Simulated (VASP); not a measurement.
# Si (Fd-3m) in VASP: a series of runs

Runs on Si. Level: PBEsol+D3(BJ). Tasks: single point.

All numbers are computed with VASP 6.6.1; they aren't measurements. Logs are shortened: lines on timing, memory, paths and dates and some standing lists are left out, and cuts for length are marked.

### 1 The cell of the first run

The structure is cubic, space group Fd-3m (No. 227). Conventional cell: a = 5.399 Å, b = 5.399 Å, c = 5.399 Å, α = 90.00°, β = 90.00°, γ = 90.00°. Si (site symmetry -43m) has 4 Si at 2.34 Å within 3.1 Å.

### 2 Single point, PBEsol+D3(BJ)

Input file INCAR:

```
SYSTEM = Si
PREC = Accurate ; ENCUT = 500
EDIFF = 1E-6 ; ISMEAR = 0
SIGMA = 0.02 ; LREAL = .False.
LASPH = .True. ; NELM = 120
ALGO = Normal ; ISIF = 2
LWAVE = .False. ; LCHARG = .False.
GGA = PS ; IVDW = 12
NBANDS = 11 ; GGA_COMPAT = .False.
```

Input file KPOINTS:

```
regular mesh
0
Gamma
  8 8 8
  0 0 0
```

Input file POSCAR:

```
Si
1.0
    0.0000000000      2.6997032876      2.6997032876
    2.6997032876      0.0000000000      2.6997032876
    2.6997032876      2.6997032876      0.0000000000
Si
2
Direct
    0.7500000000      0.7500000000      0.7500000000
    0.5000000000      0.5000000000      0.5000000000
```

Potentials or basis: VASP PAW PBE potentials, release 64 (Si).

The run is started by

```sh
$ cat potpaw_PBE.64/Si/POTCAR > POTCAR
$ mpirun -np 1 vasp_std > vasp.out
```

OUTCAR:

```text
SYSTEM = Si
   PREC = Accurate
   ENCUT = 500
   EDIFF = 1E-6
   ISMEAR = 0
   LREAL = .False.
   LASPH = .True.
   NELM = 120
   ISIF = 2
   GGA = PS
   IVDW = 12
 IVDW          = 12

 ion  position               nearest neighbor table
   1  0.750  0.750  0.750-   2 2.34   2 2.34   2 2.34   2 2.34
   2  0.500  0.500  0.500-   1 2.34   1 2.34   1 2.34   1 2.34

  LATTYP: Found a face centered cubic cell.
 ALAT       =     5.3994065752

  Lattice vectors:

 A1 = (   0.0000000000,   2.6997032876,   2.6997032876)
 A2 = (   2.6997032876,   0.0000000000,   2.6997032876)
 A3 = (   2.6997032876,   2.6997032876,   0.0000000000)

Analysis of symmetry for initial positions (statically):
=====================================================================
 Subroutine PRICEL returns:
 Original cell was already a primitive cell.

 Routine SETGRP: Setting up the symmetry group for a
 face centered cubic supercell.

 Subroutine GETGRP returns: Found 48 space group operations
 (whereof 24 operations were pure point group operations)
 out of a pool of 48 trial point group operations.

The static configuration has the point symmetry T_d .
 The point group associated with its full space group is O_h .

Analysis of symmetry for dynamics (positions and initial velocities):
=====================================================================
 Subroutine PRICEL returns:
 Original cell was already a primitive cell.

 Routine SETGRP: Setting up the symmetry group for a
 face centered cubic supercell.

 Subroutine GETGRP returns: Found 48 space group operations
 (whereof 24 operations were pure point group operations)
 out of a pool of 48 trial point group operations.

The dynamic configuration has the point symmetry T_d .
 The point group associated with its full space group is O_h .

 Subroutine INISYM returns: Found 48 space group operations
 (whereof 24 operations are pure point group operations),
 and found     1 'primitive' translations

----------------------------------------------------------------------------------------

                                     Primitive cell

  volume of cell :      39.3530

  direct lattice vectors                    reciprocal lattice vectors
     0.000000000  2.699703288  2.699703288    -0.185205538  0.185205538  0.185205538
     2.699703288  0.000000000  2.699703288     0.185205538 -0.185205538  0.185205538
     2.699703288  2.699703288  0.000000000     0.185205538  0.185205538 -0.185205538

  length of vectors
[... 91 lines left out ...]
   TEBEG  =    0.0;   TEEND  =   0.0 temperature during run
   PSTRESS=    0.0 pullay stress
   NELECT =       8.0000    total number of electrons
   NUPDOWN=      -1.0000    fix difference up-down
   EMIN   =  10.00;   EMAX   =-10.00  energy-range for DOS
   EFERMI =   0.00;   METHOD = LEGACY
   ISMEAR =     0;   SIGMA  =   0.02  broadening in eV -4-tet -1-fermi 0-gaus
   EFERMI_NEDOS =   21; number of points for ismear=-14 and -15
   IALGO  =     38    algorithm
   IMIX   =      4    mixing-type and parameters
     AMIX     =   0.40;   BMIX     =  1.00
     AMIX_MAG =   1.60;   BMIX_MAG =  1.00
  volume/ion in A,a.u.               =      19.68       132.78
  Fermi-wavevector in a.u.,A,eV,Ry     =   0.962599  1.819049 12.607118  0.926597
  Thomas-Fermi vector in A             =   2.092072
   LORBIT       =      0    0 simple, 1 ext, 2 COOP (PROOUT), +10 PAW based schemes
   GGA     = PS    functional components
   LHFCALC =     F    Hartree Fock is set to
   AEXX    =    0.0000 exact exchange contribution
   IVDW    =    12    specifies the selected vdW correction
   LEPSILON=     F    determine dielectric tensor
   LRPA    =     F    only Hartree local field effects (RPA)
 non-spin polarized calculation
 Gauss-broadening in eV      SIGMA  =   0.02
  energy-cutoff  :      500.00
  volume of cell :       39.35
 maximum number of plane-waves:      1012
   NGX = 13   NGY = 13   NGZ = 13

 number of electron       8.0000001 magnetization

 Free energy of the ion-electron system (eV)
  ---------------------------------------------------
  ext. energy  EPLUGINS =         0.00000000
  ---------------------------------------------------
  free energy    TOTEN  =       -11.48429337 eV

  energy without entropy =      -11.48429337  energy(sigma->0) =      -11.48429337

 E-fermi :   6.0621     XC(G=0):  -9.6196

 val. band max:        5.9686574169   @ k =   0.0000   0.0000   0.0000
 cond. band min:       6.4425637953   @ k =   0.3750   0.3750   0.0000
 fundamental gap:      0.4739063785
 Fermi energy:         6.0620785740

 k-point     1 :       0.0000    0.0000    0.0000
  band No.  band energies     occupation
      1      -6.1428      2.00000
      2       5.9687      2.00000
      3       5.9687      2.00000
      4       5.9687      2.00000
      5       8.4920      0.00000
      6       8.4920      0.00000
      7       8.4920      0.00000
      8       9.4919      0.00000
      9      13.6654      0.00000
     10      13.6654      0.00000
     11      13.7493      0.00000
[... 309 lines left out ...]
 k-point    24 :      -0.3750    0.2500    0.1250
  band No.  band energies     occupation
      1      -3.2010      2.00000
      2      -0.9140      2.00000
      3       2.4301      2.00000
      4       3.7450      2.00000
      5       8.9924      0.00000
      6       9.0048      0.00000
      7      11.8806      0.00000
      8      13.0518      0.00000
      9      13.3694      0.00000
     10      16.5132      0.00000
     11      17.7175      0.00000

 [... further k-points ...]

------------------------ aborting loop because EDIFF is reached ----------------------------------------

 Edisp (eV)   -0.55119

 E8    (eV) :    -0.3490

  FORCE on cell =-STRESS in cart. coord.  units (eV):
  Direction    XX          YY          ZZ          XY          YZ          ZX
  --------------------------------------------------------------------------------------
  -------------------------------------------------------------------------------------
  Total      -0.01863    -0.01863    -0.01863     0.00000    -0.00000    -0.00000
  in kB      -0.75843    -0.75843    -0.75843     0.00000    -0.00000    -0.00000
  external pressure =       -0.76 kB  Pullay stress =        0.00 kB

 VOLUME and BASIS-vectors are now :
 -----------------------------------------------------------------------------
  energy-cutoff  :      500.00
  volume of cell :       39.35
      direct lattice vectors                 reciprocal lattice vectors
     0.000000000  2.699703288  2.699703288    -0.185205538  0.185205538  0.185205538
     2.699703288  0.000000000  2.699703288     0.185205538 -0.185205538  0.185205538
     2.699703288  2.699703288  0.000000000     0.185205538  0.185205538 -0.185205538

 POSITION                                       TOTAL-FORCE (eV/Angst)
 -----------------------------------------------------------------------------------
      4.04955      4.04955      4.04955         0.000000      0.000000      0.000000
      2.69970      2.69970      2.69970        -0.000000     -0.000000     -0.000000
 -----------------------------------------------------------------------------------
    total drift:                                0.000000      0.000000     -0.000000

  FREE ENERGIE OF THE ION-ELECTRON SYSTEM (eV)
  ---------------------------------------------------
  free  energy   TOTEN  =       -12.0354869482 eV

  energy  without entropy=      -12.0354869482  energy(sigma->0) =      -12.03548695
```

stdout:

```text
POSCAR found type information on POSCAR Si
 POSCAR found :  1 types and       2 ions
 scaLAPACK will be used
 -----------------------------------------------------------------------------
|                                                                             |
|                                                                             |
|     You enforced a specific xc type in the INCAR file but a different       |
|     I HOPE YOU KNOW WHAT YOU ARE DOING!                                     |
|                                                                             |
 -----------------------------------------------------------------------------

 LDA part: xc-table for (Slater+PW92), standard interpolation
 POSCAR, INCAR and KPOINTS ok, starting setup
 FFT: planning ... GRIDC
 FFT: planning ... GRID_SOFT
 FFT: planning ... GRID
 WAVECAR not read
 entering main loop
```

Run time: 6 s. Hardware: 1 thread of Intel Xeon 6975P-C, shared host; peak memory 0.16 GiB.

What came out:

- Free energy: -12.0355 eV
- Pressure: -0.1 GPa
- Band gap on the k mesh: 0.47 eV, indirect (least direct gap 2.52 eV)
- Dispersion energy per atom: -0.276 eV

Levels at points of the mesh, in eV from the valence-band top:
```tsv
k point	band 2	band 3	band 4	band 5	band 6	band 7
(0.00, 0.00, 0.00)	0.00	0.00	0.00	2.52	2.52	2.52
(0.50, 0.00, 0.00)	-7.10	-1.22	-1.22	1.53	3.26	3.26
(0.50, 0.50, 0.00)	-7.89	-2.92	-2.92	0.55	0.55	10.21
```

Caveat: three body term missing; the PAW data sets were made with another functional, which shifts forces and pressure a little.

### 3 Single point, PBEsol+D3(BJ)

This run uses another cell than the first one, of 19.98 Å³/atom, 1.015 times its volume.

Input file INCAR:

```
PREC = Accurate
ENCUT = 500
EDIFF = 1E-6
ISMEAR = 0
SIGMA = 0.02
LREAL = False
LASPH = True
NELM = 120
ALGO = Normal
ISIF = 2
LWAVE = False
LCHARG = False
GGA = PS
IVDW = 12
NBANDS = 11
GGA_COMPAT = False
```

Input file KPOINTS:

```
regular mesh
0
Gamma
  8 8 8
```

Input file POSCAR:

```
Si
1.0
    0.0000000000      2.7135600000      2.7135600000
    2.7135600000      0.0000000000      2.7135600000
    2.7135600000      2.7135600000      0.0000000000
Si
2
Direct
    0.7500000000      0.7500000000      0.7500000000
    0.5000000000      0.5000000000      0.5000000000
```

Potentials or basis: VASP PAW PBE potentials, release 64 (Si).

The run is started by

```sh
$ cat potpaw_PBE.64/Si/POTCAR > POTCAR
$ mpirun -np 1 vasp_std > vasp.out
```

Run time: 6.5 s. Hardware: 1 thread of Intel Xeon 6975P-C, shared host; peak memory 0.16 GiB.

Results (log left out):

| Quantity | Value |
| --- | --- |
| Free energy | -12.0325 eV |
| Pressure | -1.5 GPa |
| Band gap on the k mesh | 0.50 eV, indirect (least direct gap 2.52 eV) |
| Dispersion energy per atom | -0.272 eV |

Levels at points of the mesh, in eV from the valence-band top:
```
           k point  band 1  band 2  band 3  band 4  band 5  band 6  band 7  band 8
(0.00, 0.00, 0.00)  -12.00    0.00    0.00    0.00    2.52    2.52    2.52    3.35
(0.50, 0.00, 0.00)   -9.65   -7.03   -1.21   -1.21    1.47    3.27    3.27    7.52
(0.50, 0.50, 0.00)   -7.84   -7.84   -2.88   -2.88    0.58    0.58   10.08   10.08
```

Caveat: three body term missing; the PAW data sets were made with another functional, which shifts forces and pressure a little. A k mesh can miss the band edges.
